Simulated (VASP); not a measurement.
# NiSn2O2 in VASP: notebook

Runs on NiSn2O2. Level: PBE+D3(BJ). Tasks: single point.

Program: VASP 6.6.1. These are calculated values, not measurements. Logs are shortened: lines on timing, memory, paths and dates and some standing lists are left out, and cuts for length are marked.

### 1 The cell of the first run

The cell holds a slab with vacuum, 5 atoms: a = 3.820 Å, b = 3.820 Å, c = 19.363 Å, α = 90.00°, β = 90.00°, γ = 90.00°.

### 2 Single point, PBE+D3(BJ), collinear spin, ferromagnetic start

INCAR reads:

```
SYSTEM = NiSn2O2
ALGO = Normal
DIPOL = 0.5 0.5 0.309
EDIFF = 1E-6
ENCUT = 520
GGA = PE
GGA_COMPAT = .False.
IDIPOL = 3
ISIF = 2
ISMEAR = 0
ISPIN = 2
IVDW = 12
LASPH = .True.
LCHARG = .False.
LDIPOL = .True.
LMAXMIX = 4
LORBIT = 11
LREAL = .False.
LWAVE = .False.
MAGMOM = 0 0 0 0 2
NBANDS = 37
NELM = 200
NELMDL = -8
PREC = Accurate
SIGMA = 0.05
```

KPOINTS reads:

```
k-points
0
Gamma
  7 7 1
  0 0 0
```

POSCAR reads:

```
NiSn2O2
1.0
    3.8201629938      0.0000000000      0.0000000000
    0.0000000000      3.8201629938      0.0000000000
    0.0000000000      0.0000000000     19.3630415395
Sn O Ni
2 2 1
Direct
    0.7500000000      0.2500000000      0.2065791158
    0.2500000000      0.7500000000      0.3286178737
    0.2500000000      0.2500000000      0.2675984948
    0.7500000000      0.7500000000      0.2675984948
    0.2500000000      0.7500000000      0.4727068070
```

Potentials or basis: VASP PAW PBE potentials, release 64 (Sn_d, O, Ni).

Run with:

```
> cat potpaw_PBE.64/Sn_d/POTCAR potpaw_PBE.64/O/POTCAR potpaw_PBE.64/Ni/POTCAR > POTCAR
> mpirun -np 1 vasp_std > vasp.out
```

OUTCAR:

```text
SYSTEM = NiSn2O2
   EDIFF = 1E-6
   ENCUT = 520
   GGA = PE
   ISIF = 2
   ISMEAR = 0
   ISPIN = 2
   IVDW = 12
   LASPH = .True.
   LORBIT = 11
   LREAL = .False.
   NELM = 200
   NELMDL = -8
   PREC = Accurate
 IVDW          = 12

 ion  position               nearest neighbor table
   1  0.750  0.250  0.207-   3 2.25   4 2.25   4 2.25   3 2.25   2 3.59   2 3.59   2 3.59   2 3.59

   2  0.250  0.750  0.329-   3 2.25   4 2.25   3 2.25   4 2.25   5 2.79   1 3.59   1 3.59   1 3.59
                             1 3.59
   3  0.250  0.250  0.268-   2 2.25   2 2.25   1 2.25   1 2.25
   4  0.750  0.750  0.268-   2 2.25   2 2.25   1 2.25   1 2.25
   5  0.250  0.750  0.473-   2 2.79

  LATTYP: Found a simple tetragonal cell.
 ALAT       =     3.8201629938
 C/A-ratio  =     5.0686427702

  Lattice vectors:

 A1 = (   3.8201629938,   0.0000000000,   0.0000000000)
 A2 = (   0.0000000000,   3.8201629938,   0.0000000000)
 A3 = (   0.0000000000,   0.0000000000,  19.3630415395)

Analysis of symmetry for initial positions (statically):
=====================================================================
 Subroutine PRICEL returns:
 Original cell was already a primitive cell.

 Routine SETGRP: Setting up the symmetry group for a
 simple tetragonal supercell.

 Subroutine GETGRP returns: Found  8 space group operations
 (whereof  2 operations were pure point group operations)
 out of a pool of 16 trial point group operations.

The static configuration has the point symmetry C_1h.
 The point group associated with its full space group is C_4v.

Analysis of symmetry for dynamics (positions and initial velocities):
=====================================================================
 Subroutine PRICEL returns:
 Original cell was already a primitive cell.

 Routine SETGRP: Setting up the symmetry group for a
 simple tetragonal supercell.

 Subroutine GETGRP returns: Found  8 space group operations
 (whereof  2 operations were pure point group operations)
 out of a pool of 16 trial point group operations.

The dynamic configuration has the point symmetry C_1h.
 The point group associated with its full space group is C_4v.

Analysis of structural, dynamic, and magnetic symmetry:
=====================================================================
 Subroutine PRICEL returns:
 Original cell was already a primitive cell.

 Routine SETGRP: Setting up the symmetry group for a
 simple tetragonal supercell.

 Subroutine GETGRP returns: Found  8 space group operations
 (whereof  2 operations were pure point group operations)
 out of a pool of 16 trial point group operations.

The overall configuration has the point symmetry C_1h.
 The point group associated with its full space group is C_4v.

 Subroutine INISYM returns: Found  8 space group operations
 (whereof  2 operations are pure point group operations),
 and found     1 'primitive' translations

----------------------------------------------------------------------------------------

                                     Primitive cell

  volume of cell :     282.5774

  direct lattice vectors                    reciprocal lattice vectors
     3.820162994  0.000000000  0.000000000     0.261768935  0.000000000  0.000000000
     0.000000000  3.820162994  0.000000000     0.000000000  0.261768935  0.000000000
     0.000000000  0.000000000 19.363041539     0.000000000  0.000000000  0.051644779

  length of vectors
     3.820162994  3.820162994 19.363041539     0.261768935  0.261768935  0.051644779

  position of ions in fractional coordinates (direct lattice)
     0.750000000  0.250000000  0.206579116
     0.250000000  0.750000000  0.328617874
     0.250000000  0.250000000  0.267598495
     0.750000000  0.750000000  0.267598495
     0.250000000  0.750000000  0.472706807

  ion indices of the primitive-cell ions
   primitive index   ion index
                 1           1
                 2           2
                 3           3
                 4           4
                 5           5

----------------------------------------------------------------------------------------

 KPOINTS: k-points

Automatic generation of k-mesh.
 Grid dimensions read from file:
 generate k-points for:    7    7    1

 Generating k-lattice:

  Cartesian coordinates                     Fractional coordinates (reciprocal lattice)
     0.037395562  0.000000000  0.000000000     0.142857143  0.000000000  0.000000000
     0.000000000  0.037395562  0.000000000     0.000000000  0.142857143  0.000000000
     0.000000000  0.000000000  0.051644779     0.000000000  0.000000000  1.000000000

  Length of vectors
     0.037395562  0.037395562  0.051644779

  Shift w.r.t. Gamma in fractional coordinates (k-lattice)
     0.000000000  0.000000000  0.000000000

 Subroutine IBZKPT returns following result:
 ===========================================

 Found     10 irreducible k-points:

 Following reciprocal coordinates:
            Coordinates               Weight
  0.000000  0.000000  0.000000      1.000000
  0.142857  0.000000  0.000000      4.000000
  0.285714  0.000000  0.000000      4.000000
  0.428571  0.000000  0.000000      4.000000
  0.142857  0.142857  0.000000      4.000000
  0.285714  0.142857  0.000000      8.000000
  0.428571  0.142857  0.000000      8.000000
  0.285714  0.285714  0.000000      4.000000
  0.428571  0.285714  0.000000      8.000000
  0.428571  0.428571  0.000000      4.000000
   k-points           NKPTS =     10   k-points in BZ     NKDIM =     10   number of bands    NBANDS=     37
   number of dos      NEDOS =    301   number of ions     NIONS =      5
   total plane-waves  NPLWV = 112896
   dimension x,y,z NGX =    28 NGY =   28 NGZ =  144
   dimension x,y,z NGXF=    56 NGYF=   56 NGZF=  288
   ions per type =               2   2   1
   NGX,Y,Z   is equivalent  to a cutoff of  12.19, 12.19, 12.36 a.u.
   NGXF,Y,Z  is equivalent  to a cutoff of  24.37, 24.37, 24.73 a.u.
 SYSTEM =  NiSn2O2
   PREC   = accura    normal or accurate (medium, high low for compatibility)
   ISTART =      0    job   : 0-new  1-cont  2-samecut
   ICHARG =      2    charge: 1-file 2-atom 10-const
   ISPIN  =      2    spin polarized calculation?
   LNONCOLLINEAR =      F non collinear calculations
   LSORBIT =      F    spin-orbit coupling
   LASPH  =      T    aspherical Exc in radial PAW
   ENCUT  =  520.0 eV  38.22 Ry    6.18 a.u.   7.10  7.10 36.00*2*pi/ulx,y,z
   NELM   =    200;   NELMIN=  2; NELMDL= -8     # of ELM steps
   EDIFF  = 0.1E-05   stopping-criterion for ELM
   LREAL  =      F    real-space projection
[... 7 lines left out ...]
   TEBEG  =    0.0;   TEEND  =   0.0 temperature during run
   PSTRESS=    0.0 pullay stress
   NELECT =      50.0000    total number of electrons
   NUPDOWN=      -1.0000    fix difference up-down
   EMIN   =  10.00;   EMAX   =-10.00  energy-range for DOS
   EFERMI =   0.00;   METHOD = LEGACY
   ISMEAR =     0;   SIGMA  =   0.05  broadening in eV -4-tet -1-fermi 0-gaus
   EFERMI_NEDOS =   21; number of points for ismear=-14 and -15
   IALGO  =     38    algorithm
   IMIX   =      4    mixing-type and parameters
     AMIX     =   0.40;   BMIX     =  1.00
     AMIX_MAG =   1.60;   BMIX_MAG =  1.00
  volume/ion in A,a.u.               =      56.52       381.39
  Fermi-wavevector in a.u.,A,eV,Ry     =   0.919078  1.736806 11.492901  0.844704
  Thomas-Fermi vector in A             =   2.044232
   LORBIT       =     11    0 simple, 1 ext, 2 COOP (PROOUT), +10 PAW based schemes
   GGA     = PE    functional components
   LHFCALC =     F    Hartree Fock is set to
   AEXX    =    0.0000 exact exchange contribution
   IVDW    =    12    specifies the selected vdW correction
   LEPSILON=     F    determine dielectric tensor
   LRPA    =     F    only Hartree local field effects (RPA)
 spin polarized calculation
 Gauss-broadening in eV      SIGMA  =   0.05
  energy-cutoff  :      520.00
  volume of cell :      282.58
 maximum number of plane-waves:      7644
   NGX = 15   NGY = 15   NGZ = 73

 dipolmoment           0.000000      0.000000     -0.015190 electrons x Angstroem

 number of electron      49.9999997 magnetization       0.8573608

 dipolmoment           0.000000      0.000000      0.071649 electrons x Angstroem

 Free energy of the ion-electron system (eV)
  ---------------------------------------------------
  ext. energy  EPLUGINS =         0.00000000
  ---------------------------------------------------
  free energy    TOTEN  =       -24.67388540 eV

  energy without entropy =      -24.67049706  energy(sigma->0) =      -24.67219123

 E-fermi :  -0.2312     XC(G=0):  -4.2182

 val. band max:       -0.2858406248   @ k =   0.1429   0.0000   0.0000
 cond. band min:      -0.2115494264   @ k =   0.1429   0.1429   0.0000
 fundamental gap:      0.0742911983
 Fermi energy:        -0.2312335969

 spin component 1

 k-point     1 :       0.0000    0.0000    0.0000
  band No.  band energies     occupation
      1     -23.0084      1.00000
      2     -22.6453      1.00000
      3     -22.6090      1.00000
      4     -22.5985      1.00000
      5     -22.5985      1.00000
      6     -22.5610      1.00000
[... 29 lines left out ...]
     36       5.7018      0.00000
     37       6.6855      0.00000

 k-point     2 :       0.1429    0.0000    0.0000
  band No.  band energies     occupation
      1     -22.9987      1.00000
      2     -22.6472      1.00000
      3     -22.6150      1.00000
      4     -22.6008      1.00000
      5     -22.5973      1.00000
      6     -22.5757      1.00000
[... 29 lines left out ...]
     36       5.9641      0.00000
     37       6.3642      0.00000
[... 278 lines left out ...]
     36       5.7616      0.00000
     37       5.9717      0.00000

 k-point    10 :       0.4286    0.4286    0.0000
  band No.  band energies     occupation
      1     -22.9372      1.00000
      2     -22.9225      1.00000
      3     -22.6381      1.00000
      4     -22.6075      1.00000
      5     -22.5877      1.00000
      6     -22.5543      1.00000
[... 29 lines left out ...]
     36       4.9795      0.00000
     37       6.6134      0.00000
 Fermi energy:        -0.2312335969

 spin component 2

 k-point     1 :       0.0000    0.0000    0.0000
  band No.  band energies     occupation
      1     -23.0015      1.00000
      2     -22.6414      1.00000
      3     -22.5999      1.00000
      4     -22.5941      1.00000
      5     -22.5941      1.00000
      6     -22.5551      1.00000
[... 29 lines left out ...]
     36       5.7592      0.00000
     37       6.7375      0.00000

 k-point     2 :       0.1429    0.0000    0.0000
  band No.  band energies     occupation
      1     -22.9918      1.00000
      2     -22.6425      1.00000
      3     -22.6065      1.00000
      4     -22.5955      1.00000
      5     -22.5926      1.00000
      6     -22.5738      1.00000
[... 29 lines left out ...]
     36       6.0316      0.00000
     37       6.4342      0.00000
[... 278 lines left out ...]
     36       5.8285      0.00000
     37       5.9597      0.00000

 k-point    10 :       0.4286    0.4286    0.0000
  band No.  band energies     occupation
      1     -22.9313      1.00000
      2     -22.9167      1.00000
      3     -22.6284      1.00000
      4     -22.5989      1.00000
      5     -22.5874      1.00000
      6     -22.5543      1.00000
[... 29 lines left out ...]
     36       5.0651      0.00000
     37       6.6000      0.00000

------------------------ aborting loop because EDIFF is reached ----------------------------------------

 vacuum level on the upper side and lower side of the slab       (xc-potential included)         0.432        -0.432

 Edisp (eV)   -0.92988

 E8    (eV) :    -0.4159

  FORCE on cell =-STRESS in cart. coord.  units (eV):
  Direction    XX          YY          ZZ          XY          YZ          ZX
  --------------------------------------------------------------------------------------
  -------------------------------------------------------------------------------------
  Total      -1.66935    -1.66935    -1.39360     0.00000    -0.00000     0.00000
  in kB      -9.46502    -9.46502    -7.90152     0.00000    -0.00000     0.00000
  external pressure =       -8.94 kB  Pullay stress =        0.00 kB

 VOLUME and BASIS-vectors are now :
 -----------------------------------------------------------------------------
  energy-cutoff  :      520.00
  volume of cell :      282.58
      direct lattice vectors                 reciprocal lattice vectors
     3.820162994  0.000000000  0.000000000     0.261768935  0.000000000  0.000000000
     0.000000000  3.820162994  0.000000000     0.000000000  0.261768935  0.000000000
     0.000000000  0.000000000 19.363041539     0.000000000  0.000000000  0.051644779

 POSITION                                       TOTAL-FORCE (eV/Angst)
 -----------------------------------------------------------------------------------
      2.86512      0.95504      4.00000        -0.000000     -0.000000     -0.058611
      0.95504      2.86512      6.36304        -0.000000      0.000000      0.035271
      0.95504      0.95504      5.18152         0.000000     -0.000000      0.192117
      2.86512      2.86512      5.18152         0.000000      0.000000      0.192117
      0.95504      2.86512      9.15304         0.000000      0.000000     -0.360894
 -----------------------------------------------------------------------------------
    total drift:                                0.000000      0.000000     -0.000598

  FREE ENERGIE OF THE ION-ELECTRON SYSTEM (eV)
  ---------------------------------------------------
  free  energy   TOTEN  =       -25.6037648948 eV

  energy  without entropy=      -25.6003765488  energy(sigma->0) =      -25.60207072

 vacuum level on the upper side and lower side of the slab         3.754         3.025

 total charge

# of ion       s       p       d       tot
------------------------------------------
    1        1.281   0.762  10.054  12.097
    2        1.221   0.792  10.069  12.082
    3        1.579   3.423   0.000   5.002
    4        1.579   3.423   0.000   5.002
    5        0.319   0.055   8.430   8.804
--------------------------------------------------
tot          5.978   8.454  28.553  42.986

 magnetization (x)

# of ion       s       p       d       tot
------------------------------------------
    1        0.000  -0.001   0.000   0.000
    2        0.029  -0.012  -0.001   0.016
    3        0.001   0.013   0.000   0.014
    4        0.001   0.013   0.000   0.014
    5        0.015   0.000   0.802   0.818
--------------------------------------------------
tot          0.046   0.015   0.801   0.862
```

It took 6.2 min on 1 thread of Oxide Virtual Turin-like, shared host; peak memory 0.48 GiB.

What came out:

```yaml
Free_energy: -25.6038 eV
Largest_force: 0.361 eV/Å
Net_moment: 0.86 μB per cell
Site_moments: Sn +0.00, +0.02; O +0.01; Ni +0.82 μB
Valence_electrons_inside_the_program's_atomic_spheres: Sn 12.10, 12.08; O 5.00; Ni 8.80
Dispersion_energy_per_atom: -0.186 eV
```

Forces on the atoms (eV/Å):
```
Sn   0.000  0.000 -0.059
Sn   0.000  0.000  0.035
O    0.000  0.000  0.192
O    0.000  0.000  0.192
Ni   0.000  0.000 -0.361
```

Caveat: spin-orbit coupling is left out, which moves the levels of the heavy elements.

### 3 Single point, PBE+D3(BJ), collinear spin, ferromagnetic start

INCAR reads:

```
SYSTEM = NiSn2O2
PREC = Accurate
ENCUT = 520
EDIFF = 1E-6
ISMEAR = 0
SIGMA = 0.05
LREAL = .FALSE.
LASPH = .TRUE.
NELM = 200
ALGO = Normal
ISIF = 2
LWAVE = .FALSE.
LCHARG = .TRUE.
ISPIN = 2
MAGMOM = 0 0 0 0 2
LORBIT = 11
LMAXMIX = 4
LDIPOL = .TRUE.
IDIPOL = 3
DIPOL = 0.5 0.5 0.318
GGA = PE
IVDW = 12
LELF = .TRUE.
LVHAR = .TRUE.
LVACPOTAV = .TRUE.
NBANDS = 37
GGA_COMPAT = .FALSE.
NELMDL = -8
```

KPOINTS reads:

```
regular mesh
0
G
  7 7 1
  0 0 0
```

POSCAR: that of step 2 with these lines changed.

```diff
@@ -12,2 +12,2 @@
     0.7500000000      0.7500000000      0.2675984948
-    0.2500000000      0.7500000000      0.4727068070
+    0.2500000000      0.7500000000      0.5191871080
```

Potentials or basis: VASP PAW PBE potentials, release 64 (Sn_d, O, Ni).

Run with:

```
> cat potpaw_PBE.64/Sn_d/POTCAR potpaw_PBE.64/O/POTCAR potpaw_PBE.64/Ni/POTCAR > POTCAR
> mpirun -np 1 vasp_std > vasp.out
```

It took 6.2 min on 1 thread of Oxide Virtual Turin-like, shared host; peak memory 0.48 GiB.

The run converged. Its results:

| Quantity | Value |
| --- | --- |
| Free energy | -24.9180 eV |
| Largest force | 0.342 eV/Å |
| Net moment | 1.01 μB per cell |
| Site moments | Sn +0.00; O +0.00; Ni +0.99 μB |
| Valence electrons inside the program's atomic spheres | Sn 12.10, 12.08; O 5.00; Ni 8.72 |
| Dispersion energy per atom | -0.179 eV |

Forces on the atoms (eV/Å):
```
Sn   0.000  0.000 -0.077
Sn   0.000  0.000  0.329
O    0.000  0.000  0.045
O    0.000  0.000  0.045
Ni   0.000  0.000 -0.342
```

Levels at points of the mesh, in eV from the Fermi level:
Spin up:
```csv
k point,band 22,band 23,band 24,band 25,band 26,band 27,band 28,band 29,band 30,band 31
"(0.00, 0.00, 0.00)",-1.32,-1.19,-0.98,-0.98,-0.72,1.62,1.69,3.48,4.01,4.16
```
Spin down:
| k point | band 23 | band 24 | band 25 | band 26 | band 27 | band 28 |
| --- | --- | --- | --- | --- | --- | --- |
| (0.00, 0.00, 0.00) | -0.12 | 0.01 | 0.01 | 0.10 | 1.63 | 1.70 |

Caveat: spin-orbit coupling is left out, which moves the levels of the heavy elements. With open d or f shells a metallic result of PBE can be an artefact of self-interaction; +U or a hybrid may open a gap.
